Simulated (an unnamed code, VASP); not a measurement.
# HfS2: VASP beside the unnamed code, part 2 of 2

Wanted: the spread between two codes on one cell, functional and k mesh. The cell is taken from a series of runs on this material, whose earlier steps may have relaxed, scaled, displaced or heated it; both programs get it as it stands.

VASP 6.6.1 and the unnamed code.

So far: The structure; VASP: zone-centre phonons, PBE with D3(BJ).

### 3. The unnamed code: zone-centre phonons, PBE with D3(BJ)

Level of this step: the unnamed code beside VASP: Kohn-Sham DFT, plane waves, PBE with D3(BJ) (unnamed code).

The unnamed code runs on its PAW soft_1 files.

The same cell, functional and mesh now go to the unnamed code, which takes its cutoff from its data sets.

Contents of input.yaml:

```yaml
crystal:
  lattice:
    - [3.6014193746, 0.0, 0.0]
    - [-1.8007096873, 3.1189206681, 0.0]
    - [0.0, 0.0, 5.9988392195]
  atoms:
    - { symbol: S, position: [0.6666666675, 0.3333333325, 0.7558798685] }
    - { symbol: S, position: [0.3333333325, 0.6666666675, 0.2441201315] }
    - { symbol: Hf, position: [0.0, 0.0, 0.0] }
kpoints:
  mp_grid: { grid: [12, 12, 8] }
hamiltonian:
  xc: pbe
  dispersion: d3bj
  pseudopotentials: { kind: paw, paw: { folder: soft_1 } }
scf:
  occupations: { method: fixed }
output:
  eigenvalues: true
phonons:
  method: dfpt
  dielectric: true
  rigid_motions: translations
```

Started as:

```
> dft run input.yaml --threads 4 --pin off --max-ram 10240MiB --backend cpu --events-out ev --progress --plain --runs-dir out
```

Numbers of over 12 decimals in the logs are rounded to 6 here.

What it wrote:

```text
Engine: dft, aarch64-unknown-linux-gnu
Pseudopotentials: kind: paw
Pseudopotential: S, paw, valence charge 6, recommended cutoff 420 eV (normal), soft_1/S.paw
Pseudopotential: Hf, paw, valence charge 26, recommended cutoff 420 eV (normal), soft_1/Hf.paw
Functional definition: PBE
  parameter kappa = 0.804
  parameter beta = 0.066725
  exchange = pbe_x(kappa = kappa, mu = beta*pi^2/3)
  correlation = pbe_c(beta = beta)
Crystal: 3 atoms, lattice volume = 67.382 Å³
Basis set: ecut = 420 eV, 1293 PW (Γ), exchange–correlation on 50×50×90 points (8 copies of the dense FFT grid, shifted against one another)
Bands: 23, of which v1, the nominal top of the filled ones, is band 19 counted from 1 (18 counted from 0)
Symmetry: 12 space group operations
k-points: 320 of 1152 (irreducible under 2 space group operations, time reversal used)
Non-local potential: S, projectors of the file, l = 0: 2, l = 1: 2, l = 2: 1
Non-local potential: Hf, projectors of the file, l = 0: 3, l = 1: 2, l = 2: 2, l = 3: 3
PAW form: soft (Blöchl's): semilocal exchange-correlation on the pseudo side does not see the compensation charge
PAW one-centre angular grid: S, 110 points (default); XC on 64 Gauss nodes
PAW one-centre angular grid: Hf, 590 points (default); XC on 64 Gauss nodes
Initial density: superposition of atomic densities (chi_scale 0.1, normalization cell, long waves kept (reshape's long-wave potential 0.09 eV rms))
Initial wavefunctions: pseudopotential atomic-orbital guess
Functional: x = pbe(κ = 0.804, μ = 0.219515), c = pbe(β = 0.066725)
SCF iter   1: F=—  HF=-17533.612435 eV  |F-HF|=—  |Δ(HF+E_count)|=         —  Δρ=6.07e-2  dr2=7.58e0  ethr=3.10e-3  ⟨swp⟩=4.8  Hψ=29061  notcnv=0  defer=593
preconditioner: auto → Resta (q_TF=auto, 2.480 Å⁻¹)  ε∞=5.0  [insulator: Δε(μ)=0.412 eV  Ē_g=12.378 eV  n_scr=22 (ndim 8)  ℏωp=24.8 eV  f_vac=0.030  ε∞_Penn≈5.0]
SCF iter   2: F=—  HF=-17532.191972 eV  |F-HF|=—  |Δ(HF+E_count)|=    1.42e0  Δρ=2.39e-2  dr2=6.38e-1  ethr=3.10e-3  ⟨swp⟩=3.2  Hψ=17089  notcnv=0  defer=566
SCF iter   3: F=—  HF=-17532.019632 eV  |F-HF|=—  |Δ(HF+E_count)|=   1.72e-1  Δρ=1.20e-2  dr2=1.43e-1  ethr=1.68e-3  ⟨swp⟩=2.0  Hψ=12811  notcnv=0  defer=618
SCF iter   4: F=—  HF=-17531.992962 eV  |F-HF|=—  |Δ(HF+E_count)|=   2.67e-2  Δρ=5.66e-3  dr2=2.27e-2  ethr=3.77e-4  ⟨swp⟩=2.0  Hψ=14117  notcnv=0  defer=616
SCF iter   5: F=—  HF=-17531.994129 eV  |F-HF|=—  |Δ(HF+E_count)|=   1.17e-3  Δρ=1.95e-3  dr2=2.84e-3  ethr=5.97e-5  ⟨swp⟩=2.0  Hψ=12707  notcnv=0  defer=635
SCF iter   6: F=—  HF=-17531.995825 eV  |F-HF|=—  |Δ(HF+E_count)|=   1.70e-3  Δρ=4.61e-4  dr2=1.89e-4  ethr=7.48e-6  ⟨swp⟩=2.0  Hψ=12797  notcnv=0  defer=635
SCF iter   7: F=—  HF=-17531.996162 eV  |F-HF|=—  |Δ(HF+E_count)|=   3.37e-4  Δρ=1.17e-4  dr2=1.77e-5  ethr=4.99e-7  ⟨swp⟩=2.0  Hψ=13773  notcnv=0  defer=544
SCF iter   8: F=—  HF=-17531.996194 eV  |F-HF|=—  |Δ(HF+E_count)|=   3.13e-5  Δρ=3.03e-5  dr2=6.82e-7  ethr=4.65e-8  ⟨swp⟩=2.0  Hψ=12167  notcnv=0  defer=305
SCF iter   9: F=—  HF=-17531.996196 eV  |F-HF|=—  |Δ(HF+E_count)|=   1.85e-6  Δρ=9.04e-6  dr2=7.48e-8  ethr=1.79e-9  ⟨swp⟩=2.1  Hψ=13421  notcnv=0  defer=106
SCF iter  10: F=—  HF=-17531.996196 eV  |F-HF|=—  |Δ(HF+E_count)|=   1.95e-7  Δρ=2.68e-6  dr2=8.58e-9  ethr=1.97e-10  ⟨swp⟩=2.1  Hψ=12184  notcnv=0  defer=110
SCF iter  11: F=—  HF=-17531.996196 eV  |F-HF|=—  |Δ(HF+E_count)|=   9.18e-9  Δρ=1.20e-6  dr2=2.03e-9  ethr=2.26e-11  ⟨swp⟩=2.0  Hψ=12168  notcnv=0  defer=110
SCF iter  12: F=-17531.996196 eV  HF=-17531.996196 eV  |F-HF|=2.91e-11  |Δ(HF+E_count)|=  6.04e-10  Δρ=3.04e-7  dr2=8.95e-11  ethr=1.00e-12  ⟨swp⟩=10.7  Hψ=55932  notcnv=0
SCF 1 converged in 12 iterations: F = -17531.996196 eV  dr2 = 8.95e-11
  greatest PAW one-centre occupation: 0.999 electrons in one spin orbital (limit 2), on the Hf atom at site 2 (counted from 0), in its partial waves of l = 0
DFPT response loops at Γ: preconditioner auto → Resta (q_TF=auto, 2.480 Å⁻¹)  ε∞=7.7 (no band partly filled); β = 1.00, the filter's whole step (`scf.mixing.beta` (0.50) is not read by the response loops at its default; to damp them type it under 1.00, their step now; it binds the ground state too); Broyden in place of MSR1
── the response to a field inside a basis, on 12×12×8 k-points: an SCF that follows is theirs, and a resumed run solves both again ──
Bands: 20, of which v1, the nominal top of the filled ones, is band 19 counted from 1 (18 counted from 0)
k-points: 312 of 1152 (irreducible under 4 space group operations)
Initial density: handed on by an earlier stage of this run
Initial wavefunctions: pseudopotential atomic-orbital guess (no wavefunctions were taken with the density)
Eigensolver: Dense (312 Hₖ)
SCF iter   1: F=—  HF=-17531.991624 eV  |F-HF|=—  |Δ(HF+E_count)|=         —  Δρ=1.02e-4  dr2=1.19e-6  ethr=1.00e-1
preconditioner: auto → Resta (q_TF=auto, 2.480 Å⁻¹)  ε∞=7.1  [insulator: Δε(μ)=1.078 eV  Ē_g=10.015 eV  n_scr=22 (ndim 8)  ℏωp=24.8 eV  f_vac=0.082  ε∞_Penn≈7.1]
SCF iter   2: F=—  HF=-17531.991624 eV  |F-HF|=—  |Δ(HF+E_count)|=   5.50e-7  Δρ=6.93e-5  dr2=1.56e-6  ethr=3.14e-9
SCF iter   3: F=—  HF=-17531.991624 eV  |F-HF|=—  |Δ(HF+E_count)|=   2.51e-7  Δρ=3.53e-5  dr2=2.18e-7  ethr=3.14e-9
SCF iter   4: F=-17531.991624 eV  HF=-17531.991624 eV  |F-HF|=3.65e-8  |Δ(HF+E_count)|=   2.19e-7  Δρ=1.48e-5  dr2=5.00e-8  ethr=5.74e-10
SCF 1 converged in 4 iterations: F = -17531.991624 eV  dr2 = 5.00e-8
DFPT response loops at Γ: preconditioner auto → Resta (q_TF=auto, 2.480 Å⁻¹)  ε∞=7.5 (no band partly filled); β = 1.00, the filter's whole step (`scf.mixing.beta` (0.50) is not read by the response loops at its default; to damp them type it under 1.00, their step now; it binds the ground state too); Broyden in place of MSR1
SCF converged after 12 iterations
Free energy (F): -17531.996196 eV
Harris-Foulkes:  -17531.996196 eV  (|F-HF|=2.91e-11)
Internal energy: -17531.996196 eV  (E = F + TS)
E sigma→0 (E₀):  -17531.996196 eV
Fermi energy:    8.331469 eV
--- Per-component energies (eV) ---
  E_band       = -234.418403
  E_kinetic    = 616.643572
  E_local      = -9593.825528  (includes V_loc(G=0)·N_el)
  E_nonlocal   = 130.085193
  E_hartree    = 4555.745584
  E_xc         = -444.099696
  E_vxc        = -419.834240  (∫ρ·V_xc dr)
  E_paw        = -8914.874552  (= ΣΔE_a)
  E_vpaw       = -78.979406  (= ΣTr[D̂ρ^β])
  E_aug_tail   = 0.000083  (compensation charges beyond the density's cutoff)
  E_ewald      = -3880.690631
  E_disp       = -0.980223  (pairwise vdW)
  E_smearing   = -0.000000  (= −TS)
  E_closure    = -0.000000  (closes the sum)
  Σ components = -17531.996196   (vs F -17531.996196, Δ=0.00e0)
--- Band table (eV; the first three rows and the last of 320) ---
  k-point 0: bands = [... 15 lower, 5.6564, 8.2716, 8.3315, 8.3315, 10.3614, 10.3614, 10.8688, 13.7439]
  k-point 1: bands = [... 15 lower, 5.6613, 8.0158, 8.3145, 8.3145, 10.3562, 10.3562, 10.9584, 13.7947]
  k-point 2: bands = [... 15 lower, 5.6732, 7.4340, 8.2738, 8.2738, 10.3437, 10.3437, 11.1018, 13.9219]
  k-point 319: bands = [... 15 lower, 5.6415, 6.0189, 6.3958, 6.9724, 10.9099, 11.0973, 12.5400, 13.7461]
--- Phonons (Γ-DFPT): 4 representative perturbations + reference, on 320 of 1152 k-points (Σ response iterations 15) ---
  k mesh reduced under 2 symmetry operations, with k and −k counted as one. Each operation leaves every solved perturbation unchanged. A smaller set is not considered because the run solves the response to a homogeneous field
  ASR residual: 1.632e-4 → 0.000e0 eV/Å²; symmetrization residual: 7.428e-5 eV/Å²
  pairwise dispersion correction: d3bj (s6 = 1.0, s8 = 0.7875, a1 = 0.4289, a2_bohr = 4.4407), with the weights of each atom's references fixed at the reference crystal's, and the forces and stress that the weights' published response gives there kept as a pressure on the atom's counted neighbours (hamiltonian.dispersion)
  ASR residual per site (eV/Å²): 7.18e-5 7.18e-5 1.63e-4
  Γ frequencies (cm⁻¹): 0.00 0.00 0.00 147.65 147.65 253.89 253.89 306.26 326.53
  ε∞ (high-frequency dielectric tensor):
       10.307038    -0.000000     0.000000
       -0.000000    10.307038     0.000000
        0.000000     0.000000     5.071338
  ε⁰ (static dielectric tensor: ions relaxed, cell fixed):
       42.313699     0.000000     0.000000
        0.000000    42.313699    -0.000000
        0.000000    -0.000000     5.621125
  ε⁰ − ε∞ (ionic part):
       32.006661     0.000000     0.000000
        0.000000    32.006661    -0.000000
        0.000000    -0.000000     0.549787
  softest optical mode at Γ: 147.65 cm⁻¹; the repairs (sum rule, projections) moved no ω² at Γ by more than (2.51 cm⁻¹)²
  Born effective charges Z* (e; rows j = field, columns β = displacement):
    site 0:
        -3.35678    0.00000   -0.00000
         0.00000   -3.35678   -0.00000
        -0.00000    0.00000   -0.91256
    site 1:
        -3.35678    0.00000   -0.00000
         0.00000   -3.35678   -0.00000
        -0.00000    0.00000   -0.91256
    site 2:
         6.71356   -0.00000    0.00000
        -0.00000    6.71356    0.00000
         0.00000   -0.00000    1.82512
  Z* charge neutrality: 3.775e-3 e pre-enforcement
  solved inside a basis spanned on kpoints, on 12×12×8 k-points, its susceptibility summed on 16×16×8: ε∞ is read to err by 3.9e-2, Z* by 5.0e-2 e (field_mesh: kpoints solves on kpoints); Z* is corrected for what the basis lacks
  optical modes at Γ without the LO–TO term, one row a degenerate level:
      ω (cm⁻¹)  modes    IR ((D/Å)²/amu)
        147.65      2            44.0861
        253.89      2             0.0000
        306.26      1             1.6291
        326.53      1             0.0000
  optical modes at Γ + LO–TO along q̂ = [1.0000, 0.0000, 0.0000]:
      ω (cm⁻¹)  modes    IR ((D/Å)²/amu)
        147.65      1            22.0430
        253.89      2             0.0000
[...]
optical modes at Γ + LO–TO along q̂ = [0.0000, 1.0000, 0.0000]:
      ω (cm⁻¹)  modes    IR ((D/Å)²/amu)
[...]
253.89      2             0.0000
        299.16      1            22.0430
        306.26      1             1.6291
        326.53      1             0.0000
  optical modes at Γ + LO–TO along q̂ = [0.0000, 0.0000, 1.0000]:
      ω (cm⁻¹)  modes    IR ((D/Å)²/amu)
        147.65      2            44.0861
        253.89      2             0.0000
        322.43      1             1.6291
        326.53      1             0.0000
```

Run time: 2.2 min. Hardware: 4 threads of Arm Neoverse V2, shared host; peak memory 2 GiB.

Reading the cycles: dr2 is the Hartree energy of the density residual (eV), the measure of convergence; HF is the Harris–Foulkes estimate of the energy, which meets the free energy F at convergence.

### 4. Differences

Known differences besides the potentials themselves: fixed occupations in the unnamed code, narrow Gaussian smearing in VASP; the data sets hold 38 valence electrons in the unnamed code (on its PAW soft_1 files) and 22 in VASP; the cutoff is 420 eV in the unnamed code and 500 eV in VASP; the unnamed code takes the dispersion share of the force constants at frozen C6 weights, VASP differentiates the full forces; VASP uses finite displacements, the unnamed code perturbation theory. Total energies have different zeros and are not compared.

Compared:

```
                  quantity  unnamed  VASP  difference
optical mode 1 to 2 (cm⁻¹)   147.7  145.5     +1.47 %
optical mode 3 to 4 (cm⁻¹)   253.9  253.0     +0.37 %
     optical mode 5 (cm⁻¹)   306.3  306.6     -0.10 %
     optical mode 6 (cm⁻¹)   326.5  326.5     +0.00 %
```

Modes are paired by rising frequency, not by their patterns, so a pair may set unlike modes beside each other; they are those without the splitting of longitudinal modes.

### 5. Summary of results

- r.m.s. difference of the optical zone-centre modes, each program's sorted by frequency (zone-centre phonons, PBE with D3(BJ)): 1.4 cm⁻¹
- difference in optical mode 1 to 2 (zone-centre phonons, PBE with D3(BJ)): +1.5 %

The r.m.s. difference of the optical zone-centre modes, each program's sorted by frequency is 1.4 cm⁻¹ (zone-centre phonons, PBE with D3(BJ)). The data sets hold unlike numbers of valence electrons (38 in the unnamed code and 22 in VASP), so part of the differences may come from the potentials. Among the rows given in per cent, the largest difference of the zone-centre phonons, PBE with D3(BJ) pair is in optical mode 1 to 2, +1.5 %. Such differences can come from data sets, numerical settings and the points named under the comparisons, not from the functional's error against experiment.

[Lines on the potential files, build, host, timing and source positions are cut from VASP's logs without a mark.]

[Logs are printed without paths, hosts, clocks, repeated set-up lines and the standing remarks that a program may print on its own settings, such as how far it seeks lower states.]

[Hosts, paths, dates, database ids (printed as entryN), source tags and the programs' standing remarks are cut or masked in the printed files.]

[VASP runs that did not converge can be left out without a line of their own.]
